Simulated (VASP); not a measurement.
# SrPb (Cmcm) in VASP: single point with PBEsol

Aim: the single point of SrPb with PBEsol.

Program: VASP 6.6.1. These are calculated values, not measurements. Logs are shortened: lines on timing, memory, paths and dates and some standing lists are left out, and cuts for length are marked.

## 1. The cell of the first run

It takes space group Cmcm (No. 63, orthorhombic). The conventional cell has a = 4.984 Å, b = 12.074 Å, c = 4.567 Å, α = 90.00°, β = 90.00°, γ = 90.00°. Within 4.6 Å of Sr (site symmetry m2m) lie 7 Pb at 3.39 to 3.64 Å and 8 Sr at 3.97 to 4.57 Å. Within 4.0 Å of Pb (site symmetry m2m) lie 2 Pb at 3.07 Å and 7 Sr at 3.39 to 3.64 Å.

## 2. Single point, PBEsol

The input, INCAR:

```
SYSTEM = SrPb
ALGO = Fast
EDIFF = 1E-6
ENCUT = 520
GGA = PS
ISIF = 2
ISMEAR = 0
LASPH = .True.
LCHARG = .False.
LREAL = .False.
LWAVE = .False.
NBANDS = 32
NELM = 80
PREC = Accurate
SIGMA = 0.1
```

The input, KPOINTS:

```
k-points
0
Gamma
  10 10 10
  0 0 0
```

The input, POSCAR:

```
SrPb
1.0
    2.4918202372     -6.0369462735      0.0000000000
    2.4918202372      6.0369462735      0.0000000000
    0.0000000000      0.0000000000      4.5665206590
Sr Pb
2 2
Direct
    0.8656314358      0.1343685642      0.7500000000
    0.1343685642      0.8656314358      0.2500000000
    0.5850792554      0.4149207446      0.7500000000
    0.4149207446      0.5850792554      0.2500000000
```

Potentials or basis: VASP PAW PBE potentials, release 64 (Sr_sv, Pb_d).

Launch:

```console
> cat potpaw_PBE.64/Sr_sv/POTCAR potpaw_PBE.64/Pb_d/POTCAR > POTCAR
> mpirun -np 1 vasp_std > vasp.out
```

OUTCAR:

```text
SYSTEM = SrPb
   EDIFF = 1E-6
   ENCUT = 520
   GGA = PS
   ISIF = 2
   ISMEAR = 0
   LASPH = .True.
   LREAL = .False.
   NELM = 80
   PREC = Accurate

 ion  position               nearest neighbor table
   1  0.866  0.134  0.750-   3 3.39   4 3.43   4 3.43   4 3.43   4 3.43   3 3.64   3 3.64   2 3.97
                             2 3.97   2 4.38   2 4.38   2 4.38   2 4.38
   2  0.134  0.866  0.250-   4 3.39   3 3.43   3 3.43   3 3.43   3 3.43   4 3.64   4 3.64   1 3.97
                             1 3.97   1 4.38   1 4.38   1 4.38   1 4.38
   3  0.585  0.415  0.750-   4 3.07   4 3.07   1 3.39   2 3.43   2 3.43   2 3.43   2 3.43   1 3.64
                             1 3.64
   4  0.415  0.585  0.250-   3 3.07   3 3.07   2 3.39   1 3.43   1 3.43   1 3.43   1 3.43   2 3.64
                             2 3.64

  LATTYP: Found a base centered orthorhombic cell.
 ALAT       =     4.9836404744
 B/A-ratio  =     2.4227053715
 C/A-ratio  =     0.9163021856

  Lattice vectors:

 A1 = (   2.4918202372,  -6.0369462735,   0.0000000000)
 A2 = (   2.4918202372,   6.0369462735,   0.0000000000)
 A3 = (   0.0000000000,   0.0000000000,   4.5665206590)

Analysis of symmetry for initial positions (statically):
=====================================================================
 Subroutine PRICEL returns:
 Original cell was already a primitive cell.

 Routine SETGRP: Setting up the symmetry group for a
 base centered orthorhombic supercell.

 Subroutine GETGRP returns: Found  8 space group operations
 (whereof  4 operations were pure point group operations)
 out of a pool of  8 trial point group operations.

The static configuration has the point symmetry C_2h.
 The point group associated with its full space group is D_2h.

Analysis of symmetry for dynamics (positions and initial velocities):
=====================================================================
 Subroutine PRICEL returns:
 Original cell was already a primitive cell.

 Routine SETGRP: Setting up the symmetry group for a
 base centered orthorhombic supercell.

 Subroutine GETGRP returns: Found  8 space group operations
 (whereof  4 operations were pure point group operations)
 out of a pool of  8 trial point group operations.

The dynamic configuration has the point symmetry C_2h.
 The point group associated with its full space group is D_2h.

 Subroutine INISYM returns: Found  8 space group operations
 (whereof  4 operations are pure point group operations),
 and found     1 'primitive' translations

----------------------------------------------------------------------------------------

                                     Primitive cell

  volume of cell :     137.3882

  direct lattice vectors                    reciprocal lattice vectors
     2.491820237 -6.036946273  0.000000000     0.200656529 -0.082823331  0.000000000
     2.491820237  6.036946273  0.000000000     0.200656529  0.082823331  0.000000000
     0.000000000  0.000000000  4.566520659     0.000000000  0.000000000  0.218985104

  length of vectors
     6.530994442  6.530994442  4.566520659     0.217077744  0.217077744  0.218985104

  position of ions in fractional coordinates (direct lattice)
     0.865631436  0.134368564  0.750000000
     0.134368564  0.865631436  0.250000000
     0.585079255  0.414920745  0.750000000
     0.414920745  0.585079255  0.250000000

  ion indices of the primitive-cell ions
   primitive index   ion index
                 1           1
                 2           2
                 3           3
                 4           4

----------------------------------------------------------------------------------------

 KPOINTS: k-points

Automatic generation of k-mesh.
 Grid dimensions read from file:
 generate k-points for:   10   10   10

 Generating k-lattice:

  Cartesian coordinates                     Fractional coordinates (reciprocal lattice)
     0.020065653 -0.008282333  0.000000000     0.100000000  0.000000000  0.000000000
     0.020065653  0.008282333  0.000000000     0.000000000  0.100000000  0.000000000
     0.000000000  0.000000000  0.021898510     0.000000000  0.000000000  0.100000000

  Length of vectors
     0.021707774  0.021707774  0.021898510

  Shift w.r.t. Gamma in fractional coordinates (k-lattice)
     0.000000000  0.000000000  0.000000000

 Subroutine IBZKPT returns following result:
 ===========================================

 Found    186 irreducible k-points:

 Following reciprocal coordinates:
            Coordinates               Weight
  0.000000  0.000000  0.000000      1.000000
  0.100000 -0.000000  0.000000      4.000000
  0.200000 -0.000000  0.000000      4.000000
  0.300000  0.000000  0.000000      4.000000
  0.400000 -0.000000  0.000000      4.000000
  0.500000 -0.000000  0.000000      2.000000
[... 16 lines left out ...]
  0.300000  0.300000  0.000000      2.000000
  0.400000  0.300000  0.000000      4.000000
 [... further k-points ...]
   k-points           NKPTS =    186   k-points in BZ     NKDIM =    186   number of bands    NBANDS=     32
   number of dos      NEDOS =    301   number of ions     NIONS =      4
   total plane-waves  NPLWV =  90000
   dimension x,y,z NGX =    50 NGY =   50 NGZ =   36
   dimension x,y,z NGXF=   100 NGYF=  100 NGZF=   72
   ions per type =               2   2
   NGX,Y,Z   is equivalent  to a cutoff of  12.73, 12.73, 13.11 a.u.
   NGXF,Y,Z  is equivalent  to a cutoff of  25.45, 25.45, 26.21 a.u.
 SYSTEM =  SrPb
   PREC   = accura    normal or accurate (medium, high low for compatibility)
   ISTART =      0    job   : 0-new  1-cont  2-samecut
   ICHARG =      2    charge: 1-file 2-atom 10-const
   ISPIN  =      1    spin polarized calculation?
   LNONCOLLINEAR =      F non collinear calculations
   LSORBIT =      F    spin-orbit coupling
   LASPH  =      T    aspherical Exc in radial PAW
   ENCUT  =  520.0 eV  38.22 Ry    6.18 a.u.  12.14 12.14  8.49*2*pi/ulx,y,z
   NELM   =     80;   NELMIN=  2; NELMDL= -5     # of ELM steps
   EDIFF  = 0.1E-05   stopping-criterion for ELM
   LREAL  =      F    real-space projection
   EDIFFG = 0.1E-04   stopping-criterion for IOM
   NSW    =      0    number of steps for IOM
   IBRION =     -1    ionic relax: 0-MD 1-quasi-New 2-CG
   NFREE  =      0    steps in history (QN), initial steepest desc. (CG)
   ISIF   =      2    stress and relaxation
   ISYM   =      2    0-nonsym 1-usesym 2-fastsym
   POTIM  = 0.5000    time-step for ionic-motion
   TEBEG  =    0.0;   TEEND  =   0.0 temperature during run
   PSTRESS=    0.0 pullay stress
   NELECT =      48.0000    total number of electrons
   NUPDOWN=      -1.0000    fix difference up-down
   EMIN   =  10.00;   EMAX   =-10.00  energy-range for DOS
   EFERMI =   0.00;   METHOD = LEGACY
   ISMEAR =     0;   SIGMA  =   0.10  broadening in eV -4-tet -1-fermi 0-gaus
   EFERMI_NEDOS =   21; number of points for ismear=-14 and -15
   IALGO  =     68    algorithm
   IMIX   =      4    mixing-type and parameters
     AMIX     =   0.40;   BMIX     =  1.00
     AMIX_MAG =   1.60;   BMIX_MAG =  1.00
  volume/ion in A,a.u.               =      34.35       231.79
  Fermi-wavevector in a.u.,A,eV,Ry     =   1.153025  2.178902 18.088495  1.329467
  Thomas-Fermi vector in A             =   2.289672
   LORBIT       =      0    0 simple, 1 ext, 2 COOP (PROOUT), +10 PAW based schemes
   GGA     = PS    functional components
   LHFCALC =     F    Hartree Fock is set to
   AEXX    =    0.0000 exact exchange contribution
   IVDW    =     0    specifies the selected vdW correction
   LEPSILON=     F    determine dielectric tensor
   LRPA    =     F    only Hartree local field effects (RPA)
 non-spin polarized calculation
 RMM-DIIS sequential band-by-band and
 Gauss-broadening in eV      SIGMA  =   0.10
  energy-cutoff  :      520.00
  volume of cell :      137.39
 maximum number of plane-waves:      3740
 NGX is ok and might be reduce to    50
   NGX = 25   NGY = 25   NGZ = 17

 number of electron      48.0000008 magnetization

 Free energy of the ion-electron system (eV)
  ---------------------------------------------------
  ext. energy  EPLUGINS =         0.00000000
  ---------------------------------------------------
  free energy    TOTEN  =       -13.99290515 eV

  energy without entropy =      -13.98347884  energy(sigma->0) =      -13.98819200

 E-fermi :   4.5652     XC(G=0):  -9.2732

 val. band max:        4.5611146993   @ k =  -0.3000   0.2000   0.0000
 cond. band min:       4.5656567853   @ k =  -0.3000   0.2000   0.2000
 fundamental gap:      0.0045420860
 Fermi energy:         4.5651664155

 k-point     1 :       0.0000    0.0000    0.0000
  band No.  band energies     occupation
      1     -31.2406      2.00000
      2     -31.2199      2.00000
      3     -13.4545      2.00000
      4     -13.3291      2.00000
      5     -13.2926      2.00000
      6     -13.2863      2.00000
[... 24 lines left out ...]
     31       7.9679      0.00000
     32       8.2114      0.00000

 k-point     2 :       0.1000   -0.0000    0.0000
  band No.  band energies     occupation
      1     -31.2402      2.00000
      2     -31.2201      2.00000
      3     -13.4527      2.00000
      4     -13.3343      2.00000
      5     -13.2989      2.00000
      6     -13.2896      2.00000
[... 24 lines left out ...]
     31       8.1352      0.00000
     32       8.4440      0.00000

 k-point     3 :       0.2000   -0.0000    0.0000
  band No.  band energies     occupation
      1     -31.2391      2.00000
      2     -31.2207      2.00000
      3     -13.4479      2.00000
      4     -13.3483      2.00000
      5     -13.3146      2.00000
      6     -13.2976      2.00000
[... 24 lines left out ...]
     31       8.3394      0.00000
     32       8.6718      0.00000

 k-point     4 :       0.3000    0.0000    0.0000
  band No.  band energies     occupation
      1     -31.2378      2.00000
      2     -31.2216      2.00000
      3     -13.4414      2.00000
      4     -13.3669      2.00000
      5     -13.3319      2.00000
      6     -13.3067      2.00000
[... 24 lines left out ...]
     31       8.5525      0.00000
     32       8.9560      0.00000

 k-point     5 :       0.4000   -0.0000    0.0000
  band No.  band energies     occupation
      1     -31.2365      2.00000
      2     -31.2225      2.00000
      3     -13.4357      2.00000
      4     -13.3835      2.00000
      5     -13.3436      2.00000
      6     -13.3131      2.00000
[... 584 lines left out ...]
     31       8.3540      0.00000
     32       8.4000      0.00000

 k-point    22 :      -0.2000    0.2000    0.0000
  band No.  band energies     occupation
      1     -31.2387      2.00000
      2     -31.2217      2.00000
      3     -13.4411      2.00000
      4     -13.3335      2.00000
      5     -13.2841      2.00000
      6     -13.2776      2.00000
[... 24 lines left out ...]
     31       8.0482      0.00000
     32       8.0945      0.00000

 k-point    23 :       0.3000    0.3000    0.0000
  band No.  band energies     occupation
      1     -31.2350      2.00000
      2     -31.2240      2.00000
      3     -13.4429      2.00000
      4     -13.3519      2.00000
      5     -13.3453      2.00000
      6     -13.3052      2.00000
[... 24 lines left out ...]
     31       8.4342      0.00000
     32       9.2163      0.00000

 k-point    24 :       0.4000    0.3000    0.0000
  band No.  band energies     occupation
      1     -31.2343      2.00000
      2     -31.2250      2.00000
      3     -13.4307      2.00000
      4     -13.3494      2.00000
      5     -13.3236      2.00000
      6     -13.2933      2.00000
[... 24 lines left out ...]
     31       8.5839      0.00000
     32       9.0201      0.00000

 [... further k-points ...]

------------------------ aborting loop because EDIFF is reached ----------------------------------------

  FORCE on cell =-STRESS in cart. coord.  units (eV):
  Direction    XX          YY          ZZ          XY          YZ          ZX
  --------------------------------------------------------------------------------------
  -------------------------------------------------------------------------------------
  Total        0.8748711      0.8515889      0.8900965      0.0000000      0.0000000      0.0000000
  in kB       10.2024673      9.9309575     10.3800206      0.0000000      0.0000000      0.0000000
  external PRESSURE =      10.1711485 kB  Pullay stress =       0.0000000 kB

 VOLUME and BASIS-vectors are now :
 -----------------------------------------------------------------------------
  energy-cutoff  :      520.00
  volume of cell :      137.39
      direct lattice vectors                 reciprocal lattice vectors
     2.491820237 -6.036946273  0.000000000     0.200656529 -0.082823331  0.000000000
     2.491820237  6.036946273  0.000000000     0.200656529  0.082823331  0.000000000
     0.000000000  0.000000000  4.566520659     0.000000000  0.000000000  0.218985104

 POSITION                                       TOTAL-FORCE (eV/Angst)
 -----------------------------------------------------------------------------------
      2.49182     -4.41459      3.42489         0.000000     -0.004402     -0.000000
      2.49182      4.41459      1.14163         0.000000      0.004402      0.000000
      2.49182     -1.02724      3.42489         0.000000      0.000835     -0.000000
      2.49182      1.02724      1.14163         0.000000     -0.000835      0.000000
 -----------------------------------------------------------------------------------
    total drift:                                0.000000     -0.000000      0.000000

  FREE ENERGIE OF THE ION-ELECTRON SYSTEM (eV)
  ---------------------------------------------------
  free  energy   TOTEN  =       -13.9929051520 eV

  energy  without entropy=      -13.9834788425  energy(sigma->0) =      -13.98819200
```

It took 34 min on 1 thread of Intel Xeon Platinum 8488C (Sapphire Rapids), shared host; peak memory 0.81 GiB.

What came out:

```
Free energy            : -13.9929 eV
Pressure               : 1.0 GPa
Largest force          : 0.004 eV/Å
Band gap on the k mesh : zero (bands 24 and 25 overlap by 1.24 eV)
```

Forces on the atoms (eV/Å):
```
Sr   0.000 -0.004  0.000
Sr   0.000  0.004  0.000
Pb   0.000  0.001  0.000
Pb   0.000 -0.001  0.000
```

Caveat: the PAW data sets were made with another functional, which shifts forces and pressure a little; spin-orbit coupling is left out, which moves the levels of the heavy elements.
